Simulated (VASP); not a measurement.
# Bi2SeBr5 (a cell with a defect) (Se_Br) in VASP: single point with PBEsol

Aim: the single point of Bi2SeBr5 (a cell with a defect) (Se_Br) with PBEsol.

All numbers are computed with VASP 6.6.1; they aren't measurements. Logs are shortened: lines on timing, memory, paths and dates and some standing lists are left out, and cuts for length are marked.

## 1. The cell of the first run

The cell holds a defect, 8 atoms: a = 7.214 Å, b = 7.214 Å, c = 23.000 Å, α = 90.00°, β = 90.00°, γ = 119.99°.

## 2. Single point, PBEsol

INCAR reads:

```
PREC     = Accurate       # precision mode
ENCUT    = 520            # plane-wave cutoff, eV
EDIFF    = 1E-6           # SCF threshold, eV
ISMEAR   = -1             # smearing method
SIGMA    = 0.01           # smearing width, eV
LREAL    = False          # projectors in reciprocal space
LASPH    = True           # aspherical terms in the spheres
NELM     = 100            # most SCF steps
ALGO     = Normal         # electronic algorithm
ISIF     = 2              # what is computed and relaxed
LWAVE    = False          # write WAVECAR
LCHARG   = False          # write CHGCAR
GGA      = PS             # functional
NBANDS   = 46             # bands
NELECT   = 72.0
```

KPOINTS reads:

```
regular mesh
0
Gamma
  3 3 1
```

POSCAR reads:

```
Bi2SeBr5
1.0
    7.2143280100     -0.0064477500      0.0000000000
   -3.6008186400      6.2514538600      0.0000000000
    0.0000000000      0.0000000000     23.0000000000
Bi Se Br
2 1 5
Direct
    0.7031389272      0.0191207793      0.5026859480
    0.0184167448      0.7038465815      0.5026868204
    0.0011028337      0.0018024664      0.5693341935
    0.3424310954      0.7176299105      0.5785248437
    0.7170451402      0.3431995860      0.5785380156
    0.6766197312      0.6773352537      0.4301873689
    0.9791257598      0.3251556885      0.4220330626
    0.3244911978      0.9798809540      0.4220383672
```

Potentials or basis: VASP PAW PBE potentials, release 64 (Bi_d, Se, Br).

Launch:

```sh
> cat potpaw_PBE.64/Bi_d/POTCAR potpaw_PBE.64/Se/POTCAR potpaw_PBE.64/Br/POTCAR > POTCAR
> mpirun -np 1 vasp_std > vasp.out
```

OUTCAR:

```text
PREC = Accurate
   ENCUT = 520
   EDIFF = 1E-6
   ISMEAR = -1
   LREAL = False
   LASPH = True
   NELM = 100
   ISIF = 2
   GGA = PS
   NELECT = 72.0

 ion  position               nearest neighbor table
   1  0.703  0.019  0.503-   3 2.69   7 2.81   5 2.88   6 2.90   4 2.98   8 3.20
   2  0.018  0.704  0.503-   3 2.69   8 2.81   4 2.88   6 2.90   5 2.98   7 3.20
   3  0.001  0.002  0.569-   2 2.69   1 2.69
   4  0.342  0.718  0.579-   2 2.88   1 2.98
   5  0.717  0.343  0.579-   1 2.88   2 2.98
   6  0.677  0.677  0.430-   1 2.90   2 2.90
   7  0.979  0.325  0.422-   1 2.81   2 3.20
   8  0.324  0.980  0.422-   2 2.81   1 3.20

  LATTYP: Found a base centered orthorhombic cell.
 ALAT       =     7.2150919108
 B/A-ratio  =     1.7318072171
 C/A-ratio  =     3.1877625794

  Lattice vectors:

 A1 = (   7.2143280100,  -0.0064477500,   0.0000000000)
 A2 = (  -3.6008186400,   6.2514538600,   0.0000000000)
 A3 = (   0.0000000000,   0.0000000000,  23.0000000000)

Analysis of symmetry for initial positions (statically):
=====================================================================
 Subroutine PRICEL returns:
 Original cell was already a primitive cell.

 Routine SETGRP: Setting up the symmetry group for a
 base centered orthorhombic supercell.

 Subroutine GETGRP returns: Found  1 space group operations
 (whereof  1 operations were pure point group operations)
 out of a pool of  8 trial point group operations.

The static configuration has the point symmetry C_1 .

Analysis of symmetry for dynamics (positions and initial velocities):
=====================================================================
 Subroutine PRICEL returns:
 Original cell was already a primitive cell.

 Routine SETGRP: Setting up the symmetry group for a
 base centered orthorhombic supercell.

 Subroutine GETGRP returns: Found  1 space group operations
 (whereof  1 operations were pure point group operations)
 out of a pool of  8 trial point group operations.

The dynamic configuration has the point symmetry C_1 .

 Subroutine INISYM returns: Found  1 space group operations
 (whereof  1 operations are pure point group operations),
 and found     1 'primitive' translations

----------------------------------------------------------------------------------------

                                     Primitive cell

  volume of cell :    1036.7669

  direct lattice vectors                    reciprocal lattice vectors
     7.214328010 -0.006447750  0.000000000     0.138684442  0.079881822  0.000000000
    -3.600818640  6.251453860  0.000000000     0.000143039  0.160045180  0.000000000
     0.000000000  0.000000000 23.000000000     0.000000000  0.000000000  0.043478261

  length of vectors
     7.214330891  7.214330894 23.000000000     0.160045244  0.160045244  0.043478261

  position of ions in fractional coordinates (direct lattice)
     0.703138927  0.019120779  0.502685948
     0.018416745  0.703846582  0.502686820
     0.001102834  0.001802466  0.569334193
     0.342431095  0.717629911  0.578524844
     0.717045140  0.343199586  0.578538016
     0.676619731  0.677335254  0.430187369
     0.979125760  0.325155688  0.422033063
     0.324491198  0.979880954  0.422038367

  ion indices of the primitive-cell ions
   primitive index   ion index
                 1           1
                 2           2
                 3           3
                 4           4
                 5           5
                 6           6
                 7           7
                 8           8

----------------------------------------------------------------------------------------

 KPOINTS: regular mesh

Automatic generation of k-mesh.
 Grid dimensions read from file:
 generate k-points for:    3    3    1

 Generating k-lattice:

  Cartesian coordinates                     Fractional coordinates (reciprocal lattice)
     0.046228147  0.026627274  0.000000000     0.333333333  0.000000000  0.000000000
     0.000047680  0.053348393  0.000000000     0.000000000  0.333333333  0.000000000
     0.000000000  0.000000000  0.043478261     0.000000000  0.000000000  1.000000000

  Length of vectors
     0.053348415  0.053348415  0.043478261

  Shift w.r.t. Gamma in fractional coordinates (k-lattice)
     0.000000000  0.000000000  0.000000000

 Subroutine IBZKPT returns following result:
 ===========================================

 Found      5 irreducible k-points:

 Following reciprocal coordinates:
            Coordinates               Weight
  0.000000  0.000000  0.000000      1.000000
  0.333333  0.000000  0.000000      2.000000
  0.000000  0.333333  0.000000      2.000000
  0.333333  0.333333  0.000000      2.000000
 -0.333333  0.333333  0.000000      2.000000
   k-points           NKPTS =      5   k-points in BZ     NKDIM =      5   number of bands    NBANDS=     46
   number of dos      NEDOS =    301   number of ions     NIONS =      8
   total plane-waves  NPLWV = 524880
   dimension x,y,z NGX =    54 NGY =   54 NGZ =  180
   dimension x,y,z NGXF=   108 NGYF=  108 NGZF=  360
   ions per type =               2   1   5
   NGX,Y,Z   is equivalent  to a cutoff of  12.44, 12.44, 13.01 a.u.
   NGXF,Y,Z  is equivalent  to a cutoff of  24.89, 24.89, 26.02 a.u.
 SYSTEM =  unknown system
   PREC   = accura    normal or accurate (medium, high low for compatibility)
   ISTART =      0    job   : 0-new  1-cont  2-samecut
   ICHARG =      2    charge: 1-file 2-atom 10-const
   ISPIN  =      1    spin polarized calculation?
   LNONCOLLINEAR =      F non collinear calculations
   LSORBIT =      F    spin-orbit coupling
   LASPH  =      T    aspherical Exc in radial PAW
   ENCUT  =  520.0 eV  38.22 Ry    6.18 a.u.  13.41 13.41 42.76*2*pi/ulx,y,z
   NELM   =    100;   NELMIN=  2; NELMDL= -5     # of ELM steps
   EDIFF  = 0.1E-05   stopping-criterion for ELM
   LREAL  =      F    real-space projection
   EDIFFG = 0.1E-04   stopping-criterion for IOM
   NSW    =      0    number of steps for IOM
   IBRION =     -1    ionic relax: 0-MD 1-quasi-New 2-CG
   NFREE  =      0    steps in history (QN), initial steepest desc. (CG)
   ISIF   =      2    stress and relaxation
   ISYM   =      2    0-nonsym 1-usesym 2-fastsym
   POTIM  = 0.5000    time-step for ionic-motion
   TEBEG  =    0.0;   TEEND  =   0.0 temperature during run
   PSTRESS=    0.0 pullay stress
   NELECT =      72.0000    total number of electrons
   NUPDOWN=      -1.0000    fix difference up-down
   EMIN   =  10.00;   EMAX   =-10.00  energy-range for DOS
   EFERMI =   0.00;   METHOD = LEGACY
   ISMEAR =    -1;   SIGMA  =   0.01  broadening in eV -4-tet -1-fermi 0-gaus
   EFERMI_NEDOS =   21; number of points for ismear=-14 and -15
   IALGO  =     38    algorithm
   IMIX   =      4    mixing-type and parameters
     AMIX     =   0.40;   BMIX     =  1.00
     AMIX_MAG =   1.60;   BMIX_MAG =  1.00
  volume/ion in A,a.u.               =     129.60       874.56
  Fermi-wavevector in a.u.,A,eV,Ry     =   0.672913  1.271620  6.160872  0.452811
  Thomas-Fermi vector in A             =   1.749175
   LORBIT       =      0    0 simple, 1 ext, 2 COOP (PROOUT), +10 PAW based schemes
   GGA     = PS    functional components
   LHFCALC =     F    Hartree Fock is set to
   AEXX    =    0.0000 exact exchange contribution
   IVDW    =     0    specifies the selected vdW correction
   LEPSILON=     F    determine dielectric tensor
   LRPA    =     F    only Hartree local field effects (RPA)
 non-spin polarized calculation
  energy-cutoff  :      520.00
  volume of cell :     1036.77
 maximum number of plane-waves:     28063
 NGX is ok and might be reduce to    54
   NGX = 27   NGY = 27   NGZ = 85

 number of electron      71.9999996 magnetization

 Free energy of the ion-electron system (eV)
  ---------------------------------------------------
  ext. energy  EPLUGINS =         0.00000000
  ---------------------------------------------------
  free energy    TOTEN  =       -28.33255299 eV

  energy without entropy =      -28.33011026  energy(sigma->0) =      -28.33133162

 E-fermi :  -1.4506     XC(G=0):  -3.0528

 val. band max:       -1.4758250140   @ k =  -0.3333   0.3333   0.0000
 cond. band min:      -1.4344611059   @ k =   0.0000   0.0000   0.0000
 fundamental gap:      0.0413639081
 Fermi energy:        -1.4505782322

 k-point     1 :       0.0000    0.0000    0.0000
  band No.  band energies     occupation
      1     -23.8444      2.00000
      2     -23.8428      2.00000
      3     -23.8201      2.00000
      4     -23.8173      2.00000
      5     -23.7654      2.00000
      6     -23.7550      2.00000
[... 38 lines left out ...]
     45       2.4189      0.00000
     46       2.4330      0.00000

 k-point     2 :       0.3333    0.0000    0.0000
  band No.  band energies     occupation
      1     -23.8485      2.00000
      2     -23.8389      2.00000
      3     -23.8204      2.00000
      4     -23.8173      2.00000
      5     -23.7660      2.00000
      6     -23.7566      2.00000
[... 38 lines left out ...]
     45       1.7463      0.00000
     46       1.7942      0.00000

 k-point     3 :       0.0000    0.3333    0.0000
  band No.  band energies     occupation
      1     -23.8485      2.00000
      2     -23.8389      2.00000
      3     -23.8204      2.00000
      4     -23.8173      2.00000
      5     -23.7660      2.00000
      6     -23.7566      2.00000
[... 38 lines left out ...]
     45       1.7462      0.00000
     46       1.7941      0.00000

 k-point     4 :       0.3333    0.3333    0.0000
  band No.  band energies     occupation
      1     -23.8517      2.00000
      2     -23.8356      2.00000
      3     -23.8208      2.00000
      4     -23.8172      2.00000
      5     -23.7667      2.00000
      6     -23.7583      2.00000
[... 38 lines left out ...]
     45       1.9560      0.00000
     46       2.0684      0.00000

 k-point     5 :      -0.3333    0.3333    0.0000
  band No.  band energies     occupation
      1     -23.8525      2.00000
      2     -23.8345      2.00000
      3     -23.8207      2.00000
      4     -23.8171      2.00000
      5     -23.7668      2.00000
      6     -23.7588      2.00000
[... 38 lines left out ...]
     45       1.6682      0.00000
     46       1.7622      0.00000

------------------------ aborting loop because EDIFF is reached ----------------------------------------

  FORCE on cell =-STRESS in cart. coord.  units (eV):
  Direction    XX          YY          ZZ          XY          YZ          ZX
  --------------------------------------------------------------------------------------
  -------------------------------------------------------------------------------------
  Total        3.1266474      3.4269727     -0.7565516      0.2627863      0.0150969      0.0091887
  in kB        4.8317935      5.2959040     -1.1691440      0.4060993      0.0233301      0.0141999
  external PRESSURE =       2.9861845 kB  Pullay stress =       0.0000000 kB

 VOLUME and BASIS-vectors are now :
 -----------------------------------------------------------------------------
  energy-cutoff  :      520.00
  volume of cell :     1036.77
      direct lattice vectors                 reciprocal lattice vectors
     7.214328010 -0.006447750  0.000000000     0.138684442  0.079881822  0.000000000
    -3.600818640  6.251453860  0.000000000     0.000143039  0.160045180  0.000000000
     0.000000000  0.000000000 23.000000000     0.000000000  0.000000000  0.043478261

 POSITION                                       TOTAL-FORCE (eV/Angst)
 -----------------------------------------------------------------------------------
      5.00382      0.11500     11.56178        -0.012579     -0.005678     -0.001510
     -2.40156      4.39995     11.56180         0.001235     -0.013311     -0.002096
      0.00147      0.01126     13.09469         0.004009      0.006947      0.013714
     -0.11364      4.48402     13.30607         0.004622      0.003235      0.005408
      3.93720      2.14087     13.30637         0.000077      0.004434      0.005417
      2.44240      4.22997      9.89431        -0.001524     -0.002541     -0.001960
      5.89291      2.02638      9.70676         0.000821      0.004375     -0.009555
     -1.18739      6.12359      9.70688         0.003341      0.002539     -0.009418
 -----------------------------------------------------------------------------------
    total drift:                               -0.000353      0.000326      0.000897

  FREE ENERGIE OF THE ION-ELECTRON SYSTEM (eV)
  ---------------------------------------------------
  free  energy   TOTEN  =       -28.3325529866 eV

  energy  without entropy=      -28.3301102606  energy(sigma->0) =      -28.33133162
```

Wall time 9.6 min (1 thread of Intel Xeon Platinum 8488C (Sapphire Rapids), shared host); peak memory 1.1 GiB.

Results:

```yaml
Free_energy: -28.3326 eV
Largest_force: 0.016 eV/Å
```

Forces in eV/Å, atoms in the order of the input:
```
Bi  -0.013 -0.006 -0.002
Bi   0.001 -0.013 -0.002
Se   0.004  0.007  0.014
Br   0.005  0.003  0.005
Br   0.000  0.004  0.005
Br  -0.002 -0.003 -0.002
Br   0.001  0.004 -0.010
Br   0.003  0.003 -0.009
```

Caveat: the cell carries a net charge on a neutralising background, which shifts energy and pressure; the cell is charged against a uniform background, so pressure and absolute levels hang on convention; the PAW data sets were made with another functional, which shifts forces and pressure a little; spin-orbit coupling is left out, which moves the levels of the heavy elements.
